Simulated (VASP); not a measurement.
# KRhO3 (Pm-3m) in VASP: a series of runs, part 2 of 2

VASP 6.6.1.

## Step 4: Single point, PBEsol

This run uses another cell than the first one, of 11.77 Å³/atom.

Contents of INCAR:

```
SYSTEM = KRhO3
PREC = Accurate
ENCUT = 600
EDIFF = 1E-6
ISMEAR = 1
SIGMA = 0.15
LREAL = .FALSE.
LASPH = .TRUE.
NELM = 120
ALGO = Normal
ISIF = 2
LWAVE = .FALSE.
LCHARG = .FALSE.
GGA = PS
NBANDS = 29
GGA_COMPAT = .FALSE.
```

Contents of KPOINTS:

```
regular mesh
0
G
  6 6 6
  0 0 0
```

Contents of POSCAR:

```
KRhO3
1.0
    3.8891863141      0.0000000000      0.0000000000
    0.0000000000      3.8891863141      0.0000000000
    0.0000000000      0.0000000000      3.8891863141
K Rh O
1 1 3
Direct
    0.0000000000      0.0000000000      0.0000000000
    0.5000000000      0.5000000000      0.5000000000
    0.5000000000      0.5000000000      0.0000000000
    0.5000000000      0.0000000000      0.5000000000
    0.0000000000      0.5000000000      0.5000000000
```

Potentials or basis: VASP PAW PBE potentials, release 64 (K_sv, Rh_pv, O).

On the command line:

```bash
$ cat potpaw_PBE.64/K_sv/POTCAR potpaw_PBE.64/Rh_pv/POTCAR potpaw_PBE.64/O/POTCAR > POTCAR
$ mpirun -np 1 vasp_std > vasp.out
```

OUTCAR:

```text
SYSTEM = KRhO3
   PREC = Accurate
   ENCUT = 600
   EDIFF = 1E-6
   ISMEAR = 1
   LREAL = .FALSE.
   LASPH = .TRUE.
   NELM = 120
   ISIF = 2
   GGA = PS

 ion  position               nearest neighbor table
   1  0.000  0.000  0.000-   3 2.75   4 2.75   5 2.75   4 2.75   5 2.75   3 2.75   5 2.75   5 2.75
                             3 2.75   4 2.75   4 2.75   3 2.75   2 3.37   2 3.37   2 3.37   2 3.37
   2  0.500  0.500  0.500-   3 1.94   4 1.94   5 1.94   3 1.94   4 1.94   5 1.94   1 3.37   1 3.37
                             1 3.37   1 3.37   1 3.37   1 3.37   1 3.37   1 3.37
   3  0.500  0.500  0.000-   2 1.94   2 1.94   1 2.75   1 2.75   1 2.75   1 2.75
   4  0.500  0.000  0.500-   2 1.94   2 1.94   1 2.75   1 2.75   1 2.75   1 2.75
   5  0.000  0.500  0.500-   2 1.94   2 1.94   1 2.75   1 2.75   1 2.75   1 2.75

  LATTYP: Found a simple cubic cell.
 ALAT       =     3.8891863141

  Lattice vectors:

 A1 = (   3.8891863141,   0.0000000000,   0.0000000000)
 A2 = (   0.0000000000,   3.8891863141,   0.0000000000)
 A3 = (   0.0000000000,   0.0000000000,   3.8891863141)

Analysis of symmetry for initial positions (statically):
=====================================================================
 Subroutine PRICEL returns:
 Original cell was already a primitive cell.

 Routine SETGRP: Setting up the symmetry group for a
 simple cubic supercell.

 Subroutine GETGRP returns: Found 48 space group operations
 (whereof 48 operations were pure point group operations)
 out of a pool of 48 trial point group operations.

The static configuration has the point symmetry O_h .

Analysis of symmetry for dynamics (positions and initial velocities):
=====================================================================
 Subroutine PRICEL returns:
 Original cell was already a primitive cell.
[... 126 lines left out ...]
   IALGO  =     38    algorithm
   IMIX   =      4    mixing-type and parameters
     AMIX     =   0.40;   BMIX     =  1.00
     AMIX_MAG =   1.60;   BMIX_MAG =  1.00
  volume/ion in A,a.u.               =      11.77        79.40
  Fermi-wavevector in a.u.,A,eV,Ry     =   1.463185  2.765018 29.128845  2.140910
  Thomas-Fermi vector in A             =   2.579310
   LORBIT       =      0    0 simple, 1 ext, 2 COOP (PROOUT), +10 PAW based schemes
   GGA     = PS    functional components
   LHFCALC =     F    Hartree Fock is set to
   AEXX    =    0.0000 exact exchange contribution
   IVDW    =     0    specifies the selected vdW correction
   LEPSILON=     F    determine dielectric tensor
   LRPA    =     F    only Hartree local field effects (RPA)
 non-spin polarized calculation
 Methfessel and Paxton  Order N= 1 SIGMA  =   0.15
  energy-cutoff  :      600.00
  volume of cell :       58.83
 maximum number of plane-waves:      1984
 NGX is ok and might be reduce to    32
   NGX = 15   NGY = 15   NGZ = 15

 number of electron      41.9999981 magnetization

 Free energy of the ion-electron system (eV)
  ---------------------------------------------------
  ext. energy  EPLUGINS =         0.00000000
  ---------------------------------------------------
  free energy    TOTEN  =       -29.23284396 eV

  energy without entropy =      -29.25277414  energy(sigma->0) =      -29.23948735

 E-fermi :   3.6913     XC(G=0): -11.5430

 val. band max:        3.6814303771   @ k =   0.3333   0.3333   0.1667
 cond. band min:       3.8291154079   @ k =   0.3333   0.3333   0.3333
 fundamental gap:      0.1476850308
 Fermi energy:         3.6913427289

 k-point     1 :       0.0000    0.0000    0.0000
  band No.  band energies     occupation
      1     -44.7367      2.00000
      2     -44.7367      2.00000
      3     -44.7367      2.00000
      4     -23.7914      2.00000
      5     -14.8418      2.00000
      6     -13.9858      2.00000
[... 629 lines left out ...]
     28      14.7824      0.00000
     29      15.7791      0.00000

------------------------ aborting loop because EDIFF is reached ----------------------------------------

  FORCE on cell =-STRESS in cart. coord.  units (eV):
  Direction    XX          YY          ZZ          XY          YZ          ZX
  --------------------------------------------------------------------------------------
  -------------------------------------------------------------------------------------
  Total       -0.3851524     -0.3851524     -0.3851524      0.0000000      0.0000000     -0.0000000
  in kB      -10.4897929    -10.4897929    -10.4897929      0.0000000      0.0000000     -0.0000000
  external PRESSURE =     -10.4897929 kB  Pullay stress =       0.0000000 kB

 VOLUME and BASIS-vectors are now :
 -----------------------------------------------------------------------------
  energy-cutoff  :      600.00
  volume of cell :       58.83
      direct lattice vectors                 reciprocal lattice vectors
     3.889186314  0.000000000  0.000000000     0.257123192  0.000000000  0.000000000
     0.000000000  3.889186314  0.000000000     0.000000000  0.257123192  0.000000000
     0.000000000  0.000000000  3.889186314     0.000000000  0.000000000  0.257123192

 POSITION                                       TOTAL-FORCE (eV/Angst)
 -----------------------------------------------------------------------------------
      0.00000      0.00000      0.00000         0.000000      0.000000      0.000000
      1.94459      1.94459      1.94459         0.000000      0.000000      0.000000
      1.94459      1.94459      0.00000         0.000000      0.000000      0.000000
      1.94459      0.00000      1.94459         0.000000      0.000000      0.000000
      0.00000      1.94459      1.94459         0.000000      0.000000      0.000000
 -----------------------------------------------------------------------------------
    total drift:                                0.000000     -0.000000     -0.000000

  FREE ENERGIE OF THE ION-ELECTRON SYSTEM (eV)
  ---------------------------------------------------
  free  energy   TOTEN  =       -29.2328439593 eV

  energy  without entropy=      -29.2527741447  energy(sigma->0) =      -29.23948735
```

Wall time 50 s (1 thread of Intel Xeon 8481C, shared host); peak memory 0.19 GiB.

What came out:

- Free energy: -29.2328 eV
- Pressure: -1.0 GPa
- Band gap on the k mesh: zero (bands 21 and 22 overlap by 2.04 eV)

Levels at points of the mesh, in eV from the Fermi level:
| k point | band 17 | band 18 | band 19 | band 20 | band 21 | band 22 | band 23 | band 24 |
| --- | --- | --- | --- | --- | --- | --- | --- | --- |
| (0.00, 0.00, 0.00) | -1.80 | -1.80 | -1.80 | -1.46 | -1.46 | -1.46 | -0.92 | -0.92 |
| (0.50, 0.00, 0.00) | -2.97 | -2.29 | -1.76 | -1.76 | -0.91 | 0.25 | 0.25 | 2.71 |
| (0.50, 0.50, 0.00) | -2.17 | -2.17 | -0.72 | 0.14 | 0.14 | 0.32 | 0.83 | 5.40 |
| (0.50, 0.50, 0.50) | -0.68 | -0.68 | -0.68 | 0.58 | 0.58 | 0.58 | 5.40 | 5.40 |

Caveat: the PAW data sets were made with another functional, which shifts forces and pressure a little.

## Step 5: Overview

| cell | gap on the mesh (eV) | pressure (GPa) |
| --- | --- | --- |
| a = 4.089 Å, 5 atoms | none | -16.5 |
| a = 3.924 Å, 5 atoms | none | -4.8 |
| a = 3.889 Å, 5 atoms | none | -1.0 |

Alike in all rows: task single point; level PBEsol; potentials or basis VASP PAW PBE potentials, release 64 (K_sv, Rh_pv, O); no spin polarisation; k mesh 6 × 6 × 6; cutoff (eV) 600; smearing methfessel-paxton 0.15 eV.

Caveats: the PAW data sets were made with another functional, which shifts forces and pressure a little; the cell stands under tension (at least some runs).

Absolute energies hang on the potentials; compare differences alone.

The gap in the log of VASP goes by the Fermi energy; the results here count the filled bands.